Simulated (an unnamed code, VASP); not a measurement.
**SnSe2 in two plane-wave programs**

One calculation is typed for both programs; each brings its own data sets. How far apart do they land? The structure shown comes from an earlier run, which isn't shown and may have moved the atoms alone.

Program: the unnamed code. Level of theory: plane waves, with VASP 6.6.1 beside it; PBEsol. Results are calculated unless marked as measured.

## Step 1: Set-up

It takes space group P-3m1 (No. 164, trigonal). Conventional cell: a = 3.818 Å, b = 3.818 Å, c = 6.158 Å, α = 90.00°, β = 90.00°, γ = 120.00°. Nearest to Sn lie 6 Se at 2.72 Å. Nearest to Se lie 3 Sn at 2.72 Å. Farther neighbours and most contacts between anions are not listed.

## Step 2: unnamed code: elastic constants, PBEsol

The unnamed code runs on its PAW soft_1 files.

Elastic constants are differences of stresses under small strains, so they test the stress and the mesh.

input.yaml reads:

```yaml
crystal:
  lattice:
    - [3.8177681543, 0.0, 0.0]
    - [-1.9088840771, 3.3062842074, 0.0]
    - [0.0, 0.0, 6.1575844868]
  atoms:
    - { symbol: Sn, position: [0.0, 0.0, 0.0] }
    - { symbol: Se, position: [0.3333333333, 0.6666666667, 0.2576480069] }
    - { symbol: Se, position: [0.6666666667, 0.3333333333, 0.7423519931] }
kpoints:
  mp_grid: { grid: [12, 12, 6] }
hamiltonian:
  xc: pbesol
  pseudopotentials: { kind: paw, paw: { folder: soft_1 }, xc_functional: pbe }
scf:
  occupations: { method: fixed }
output:
  forces: true
  stress: true
  eigenvalues: true
elastic:
  mode: relaxed_ion
  stencil: two_point
basis:
  ecutwfc: 320
```

Command:

```
$ dft run input.yaml --threads 8 --pin off --max-ram 15360MiB --backend cpu --events-out ev --progress --plain --runs-dir out
```

Numbers of over 12 decimals in the logs are rounded to 6 here.

What it wrote:

```text
Warning: basis.ecutwfc = 320 eV is below the records' recommended 420 eV, and the density's cutoff is lower with it unless basis.ecutrho_ratio is high enough to keep the records' density cutoff: compare with a run at a higher cutoff
Engine: dft, aarch64-unknown-linux-gnu
Pseudopotentials: kind: paw
Pseudopotential: Sn, paw, valence charge 14, recommended cutoff 420 eV (normal), soft_1/Sn.paw
Pseudopotential: Se, paw, valence charge 16, recommended cutoff 420 eV (normal), soft_1/Se.paw
Functional definition: PBEsol
  exchange = pbesol_x
  correlation = pbesol_c
Crystal: 3 atoms, lattice volume = 77.725 Å³
Basis set: ecut = 320 eV, 1013 PW (Γ), exchange–correlation on 48×48×72 points (8 copies of the dense FFT grid, shifted against one another)
Bands: 28, of which v1, the nominal top of the filled ones, is band 23 counted from 1 (22 counted from 0)
Symmetry: 12 space group operations
Space group: P-3m1 (ITA 164), of the structure as read, at distance tolerance 4.3e-5 Å
k-points: 100 of 864
Non-local potential: Sn, projectors of the file, l = 0: 2, l = 1: 2, l = 2: 2, l = 3: 1
Non-local potential: Se, projectors of the file, l = 0: 2, l = 1: 2, l = 2: 3, l = 3: 1
PAW form: soft (Blöchl's): semilocal exchange-correlation on the pseudo side does not see the compensation charge
PAW frozen core: Sn, regenerated for the run's functional, and the local potential with it (the file was generated under x = pbe(κ = 0.804, μ = 0.219515), c = pbe(β = 0.066725))
PAW frozen core: Se, regenerated for the run's functional, and the local potential with it (the file was generated under x = pbe(κ = 0.804, μ = 0.219515), c = pbe(β = 0.066725))
PAW one-centre angular grid: Sn, 590 points (default); XC on 64 Gauss nodes
PAW one-centre angular grid: Se, 590 points (default); XC on 64 Gauss nodes
Initial density: superposition of atomic densities (chi_scale 0.1, normalization cell, long waves kept (reshape's long-wave potential 0.10 eV rms))
Initial wavefunctions: pseudopotential atomic-orbital guess
Functional: x = pbesol(κ = 0.804, μ = 0.123457), c = pbesol(β = 0.046)
SCF iter   1: F=—  HF=-16799.718613 eV  |F-HF|=—  |Δ(HF+E_count)|=         —  Δρ=3.17e-2  dr2=1.68e0  ethr=3.10e-3  ⟨swp⟩=5.0  Hψ=10123  notcnv=0  defer=288
preconditioner: auto → Resta (q_TF=auto, 2.500 Å⁻¹)  ε∞=4.0  [insulator: Δε(μ)=0.379 eV  Ē_g=9.788 eV  n_scr=22 (ndim 8)  ℏωp=16.8 eV  f_vac=0.038  ε∞_Penn≈4.0]
SCF iter   2: F=—  HF=-16799.341292 eV  |F-HF|=—  |Δ(HF+E_count)|=   3.77e-1  Δρ=1.55e-2  dr2=2.26e-1  ethr=3.10e-3  ⟨swp⟩=2.0  Hψ=3954  notcnv=0  defer=190
SCF iter   3: F=—  HF=-16799.283268 eV  |F-HF|=—  |Δ(HF+E_count)|=   5.80e-2  Δρ=5.07e-3  dr2=1.56e-2  ethr=4.91e-4  ⟨swp⟩=2.0  Hψ=3369  notcnv=0  defer=289
SCF iter   4: F=—  HF=-16799.281136 eV  |F-HF|=—  |Δ(HF+E_count)|=   2.13e-3  Δρ=9.77e-4  dr2=1.13e-3  ethr=3.40e-5  ⟨swp⟩=2.1  Hψ=4977  notcnv=0  defer=296
SCF iter   5: F=—  HF=-16799.281201 eV  |F-HF|=—  |Δ(HF+E_count)|=   6.52e-5  Δρ=4.20e-4  dr2=1.51e-4  ethr=2.45e-6  ⟨swp⟩=2.0  Hψ=5204  notcnv=0  defer=296
SCF iter   6: F=—  HF=-16799.281361 eV  |F-HF|=—  |Δ(HF+E_count)|=   1.60e-4  Δρ=1.08e-4  dr2=1.15e-5  ethr=3.29e-7  ⟨swp⟩=3.0  Hψ=5128  notcnv=0  defer=233
SCF iter   7: F=—  HF=-16799.281417 eV  |F-HF|=—  |Δ(HF+E_count)|=   5.55e-5  Δρ=3.34e-5  dr2=9.24e-7  ethr=2.50e-8  ⟨swp⟩=3.0  Hψ=5000  notcnv=0  defer=102
SCF iter   8: F=—  HF=-16799.281418 eV  |F-HF|=—  |Δ(HF+E_count)|=   1.38e-6  Δρ=6.34e-6  dr2=8.17e-8  ethr=2.01e-9  ⟨swp⟩=2.0  Hψ=3600  notcnv=0  defer=102
SCF iter   9: F=—  HF=-16799.281418 eV  |F-HF|=—  |Δ(HF+E_count)|=   8.37e-8  Δρ=2.36e-6  dr2=6.18e-9  ethr=1.78e-10  ⟨swp⟩=2.0  Hψ=3376  notcnv=0  defer=102
SCF iter  10: F=—  HF=-16799.281418 eV  |F-HF|=—  |Δ(HF+E_count)|=   7.96e-9  Δρ=5.25e-7  dr2=1.73e-10  ethr=1.34e-11  ⟨swp⟩=2.0  Hψ=3493  notcnv=0  defer=102
SCF iter  11: F=—  HF=-16799.281418 eV  |F-HF|=—  |Δ(HF+E_count)|=  1.31e-10  Δρ=1.09e-7  dr2=9.04e-12  ethr=3.75e-13 (applied; sched 1.00e-12)  ⟨swp⟩=2.0  Hψ=3475  notcnv=0  defer=102
SCF iter  12: F=—  HF=-16799.281418 eV  |F-HF|=—  |Δ(HF+E_count)|=  1.82e-11  Δρ=2.54e-8  dr2=3.37e-13  ethr=1.96e-14 (applied; sched 1.00e-12)  ⟨swp⟩=2.1  Hψ=3746  notcnv=0  defer=102
SCF iter  13: F=-16799.281418 eV  HF=-16799.281418 eV  |F-HF|=3.64e-12  |Δ(HF+E_count)|=  3.64e-12  Δρ=5.15e-9  dr2=2.12e-14  ethr=1.00e-12  ⟨swp⟩=9.9  Hψ=14535  notcnv=0
SCF 1 converged in 13 iterations: F = -16799.281418 eV  dr2 = 2.12e-14
  greatest PAW one-centre occupation: 1.000 electrons in one spin orbital (limit 2), on the Se atom at site 2 (counted from 0), in its partial waves of l = 2
relax step   1: F+E_penalty+E_count = -16799.28141827 eV  Δ(F+E_penalty+E_count) = +0.000e0 eV  max|allowed force component| = 5.900e-3 eV/Å  Δτ_max = 0.0000 Å  (13 SCF iters, accepted)
[...]
relax step   2: F+E_penalty+E_count = -16799.28136940 eV  Δ(F+E_penalty+E_count) = -2.620e-5 eV  max|allowed force component| = 1.302e-4 eV/Å  Δτ_max = 0.0025 Å  (9 SCF iters, accepted)
[...]
relax step   3: F+E_penalty+E_count = -16799.28136940 eV  Δ(F+E_penalty+E_count) = -1.983e-9 eV  max|allowed force component| = 2.177e-7 eV/Å  Δτ_max = 0.0000 Å  (6 SCF iters, accepted)
iter 1 solved again at ethr=1.00e-12 eV; its pass at ethr=3.10e-3 eV (dr2=5.31e-11 eV) is discarded
SCF iter   1: F=—  HF=-16799.281329 eV  |F-HF|=—  |Δ(HF+E_count)|=         —  Δρ=4.54e-7  dr2=5.82e-11  ethr=1.00e-12  ⟨swp⟩=2.2  Hψ=25310  notcnv=0  defer=244
SCF iter   2: F=—  HF=-16799.281369 eV  |F-HF|=—  |Δ(HF+E_count)|=   4.01e-5  Δρ=2.10e-7  dr2=1.66e-11  ethr=1.26e-13 (applied; sched 1.00e-12)  ⟨swp⟩=3.0  Hψ=13375  notcnv=0  defer=244
SCF iter   3: F=—  HF=-16799.281369 eV  |F-HF|=—  |Δ(HF+E_count)|=    0.00e0  Δρ=1.43e-7  dr2=6.13e-12  ethr=3.61e-14 (applied; sched 1.00e-12)  ⟨swp⟩=1.0  Hψ=6534  notcnv=0  defer=244
SCF iter   4: F=—  HF=-16799.281369 eV  |F-HF|=—  |Δ(HF+E_count)|=  3.64e-12  Δρ=9.83e-8  dr2=2.68e-12  ethr=1.33e-14 (applied; sched 1.00e-12)  ⟨swp⟩=1.0  Hψ=6534  notcnv=0  defer=244
SCF iter   5: F=—  HF=-16799.281369 eV  |F-HF|=—  |Δ(HF+E_count)|=    0.00e0  Δρ=5.57e-8  dr2=8.67e-13  ethr=5.82e-15 (applied; sched 1.00e-12)  ⟨swp⟩=1.0  Hψ=6540  notcnv=0  defer=244
SCF iter   6: F=—  HF=-16799.281369 eV  |F-HF|=—  |Δ(HF+E_count)|=    0.00e0  Δρ=3.88e-8  dr2=4.20e-13  ethr=1.88e-15 (applied; sched 1.00e-12)  ⟨swp⟩=1.0  Hψ=6534  notcnv=0  defer=244
SCF iter   7: F=—  HF=-16799.281369 eV  |F-HF|=—  |Δ(HF+E_count)|=    0.00e0  Δρ=2.45e-8  dr2=1.69e-13  ethr=9.13e-16 (applied; sched 1.00e-12)  ⟨swp⟩=1.0  Hψ=6534  notcnv=0  defer=244
SCF iter   8: F=-16799.281369 eV  HF=-16799.281369 eV  |F-HF|=0.00e0  |Δ(HF+E_count)|=    0.00e0  Δρ=1.37e-8  dr2=5.24e-14  ethr=1.00e-12  ⟨swp⟩=3.7  Hψ=17768  notcnv=0
SCF 30 converged in 8 iterations: F = -16799.281369 eV  dr2 = 5.24e-14
SCF converged after 9 iterations
Free energy (F): -16799.281422 eV
Harris-Foulkes:  -16799.281422 eV  (|F-HF|=3.64e-12)
Internal energy: -16799.281422 eV  (E = F + TS)
E sigma→0 (E₀):  -16799.281422 eV
Fermi energy:    7.717083 eV
--- Per-component energies (eV) ---
  E_band       = -878.985749
  E_kinetic    = 390.109031
  E_local      = -6617.275392  (includes V_loc(G=0)·N_el)
  E_nonlocal   = -556.936519
  E_hartree    = 3436.866517
  E_xc         = -293.157725
  E_vxc        = -260.307483  (∫ρ·V_xc dr)
  E_paw        = -8472.030859  (= ΣΔE_a)
  E_vpaw       = -708.316374  (= ΣTr[D̂ρ^β])
  E_aug_tail   = 0.007954  (compensation charges beyond the density's cutoff)
  E_ewald      = -4689.166172
  E_core_change = 2.301743  (= ΣΔE_core)
  E_smearing   = -0.000000  (= −TS)
  E_closure    = -0.000000  (closes the sum)
  Σ components = -16799.281422   (vs F -16799.281422, Δ=0.00e0)
--- Forces (eV/Å), atoms counted from 1 ---
  atom   1  Sn     0.00000000    -0.00000000     0.00000000
  atom   2  Se     0.00000000     0.00000000    -0.00000673
  atom   3  Se    -0.00000000    -0.00000000     0.00000673
  max |Σ_I F_I| component: 1.16e-18 eV/Å
--- Stress (GPa, compression-positive) ---
        0.014524       0.000000      -0.000000
        0.000000       0.014524       0.000000
       -0.000000       0.000000      -0.009855
  P = ⅓ Tr σ = 0.0064 GPa (0.064 kbar)
--- Band table (eV; the first three rows and the last of 100) ---
  k-point 0: bands = [... 19 lower, 7.1235, 7.3639, 7.3639, 7.5732, 8.5667, 10.6728, 12.2974, 12.2974, ... 1 higher]
  k-point 1: bands = [... 19 lower, 7.0808, 7.0808, 7.4239, 7.4239, 9.1678, 10.6696, 12.2175, 12.2175, ... 1 higher]
  k-point 2: bands = [... 19 lower, 7.0244, 7.0244, 7.5160, 7.5160, 9.8404, 10.6300, 12.0670, 12.0670, ... 1 higher]
  k-point 99: bands = [... 19 lower, 3.5157, 3.9781, 7.2908, 7.2908, 9.9630, 12.0116, 12.0116, 13.5515, ... 1 higher]
--- Elastic constants: 3 strain directions × 2 members + reference (group order 12) ---
  dense FFT box of the reference and of every strained cell: 24×24×36
  strains applied: 11, 33, 23; error gains: componentwise 1.00 (the most a stress slope's error grows in a printed constant), spectral 1.41 (1 for all six strains in a standard setting)
  reference relaxed by the batch: 3 steps; max|allowed force component| 5.90e-3 eV/Å at the deck's positions, 6.75e-6 at the last accepted step, 6.73e-6 by the solve of record
  largest displacement 6.3e-4 Å; the constants are those of the deck's cell at these positions:
  atoms:
    - { symbol: Sn, position: [0, 0, 0] }
    - { symbol: Se, position: [0.333333, 0.666667, 0.257750] }
    - { symbol: Se, position: [0.666667, 0.333333, 0.742250] }
  C = ∂σ_k/∂η_j (tension-positive GPa; Voigt order 11 22 33 23 13 12):
       101.726     28.015     11.775     -0.665     -0.000      0.000
        28.015    101.726     11.775      0.665      0.000      0.000
        11.765     11.765     17.938      0.000     -0.000     -0.000
        -0.569      0.569      0.000      7.394      0.000      0.000
        -0.000      0.000     -0.000     -0.000      7.394     -0.569
         0.000      0.000      0.000      0.000     -0.665     36.856
  reference stress σ⁰ (GPa):     -0.015     -0.015      0.010     -0.000      0.000     -0.000
  C* (energy form; C + prestress term) asymmetry max|C*_kj − C*_jk| = 9.558e-2 GPa — a small one proves nothing (zero by symmetry where the batch's group is 432, −43m or m−3m); a large one is finite-difference/SCF noise where every solve meets its electron count
  moduli (Voigt/Reuss/Hill, GPa): K = 36.06/17.30/26.68   G = 21.65/11.61/16.63   E = 41.31   ν = 0.242
  mechanically stable: yes (min eigenvalue of sym C = 7.38 GPa)
  strain η (Voigt 11):  stress-route row diagonal C_11 = 101.73 GPa, energy-path curvature d²(F+E_count+ΔE)/dδ²/Ω₀ = 101.76 GPa
         δ    σ_11 (GPa)             F (eV)   n_scf  n_hpsi   n_pw
    -2.000e-3      -0.2194      -16799.2813401       8   94083   1038   relax 4 steps, max|allowed force component| 1.33e-5 eV/Å
     2.000e-3       0.1875      -16799.2812167       7   89103   1038   relax 3 steps, max|allowed force component| 1.87e-7 eV/Å
  strain η (Voigt 33):  stress-route row diagonal C_33 = 17.94 GPa, energy-path curvature d²(F+E_count+ΔE)/dδ²/Ω₀ = -0.36 GPa
         δ    σ_33 (GPa)             F (eV)   n_scf  n_hpsi   n_pw
    -2.000e-3      -0.0273      -16799.2814288       6   35910   1038   relax 3 steps, max|allowed force component| 1.78e-7 eV/Å
     2.000e-3       0.0444      -16799.2812272       9   41754   1038   relax 3 steps, max|allowed force component| 2.08e-7 eV/Å
  strain η (Voigt 23):  stress-route row diagonal C_44 = 7.39 GPa, energy-path curvature d²(F+E_count+ΔE)/dδ²/Ω₀ = 9.38 GPa
         δ    σ_23 (GPa)             F (eV)   n_scf  n_hpsi   n_pw
    -2.000e-3      -0.0150      -16799.2813638       8   93400   1038   relax 4 steps, max|allowed force component| 3.16e-7 eV/Å
     2.000e-3       0.0146      -16799.2813694       8   93425   1038   relax 3 steps, max|allowed force component| 2.18e-7 eV/Å
```

Run time: 48 s. Hardware: 8 threads of Arm Neoverse V1, shared host; peak memory 0.67 GiB.

In the SCF lines HF is the Harris–Foulkes energy and dr2 the Hartree energy of the density residual, in eV; the loop may stop once dr2 is under the threshold and the program's other checks hold. Hψ counts applications of the Hamiltonian.

(Part 1 of 2 ends here.)

[Lines on the potential files, build, host, timing and source positions are cut from VASP's logs without a mark.]

[Logs are printed without paths, hosts, clocks, repeated set-up lines and the standing remarks that a program may print on its own settings, such as how far it seeks lower states.]

[Hosts, paths, dates, database ids (printed as entryN), source tags and the programs' standing remarks are cut or masked in the printed files.]

[VASP runs that did not converge can be left out without a line of their own.]
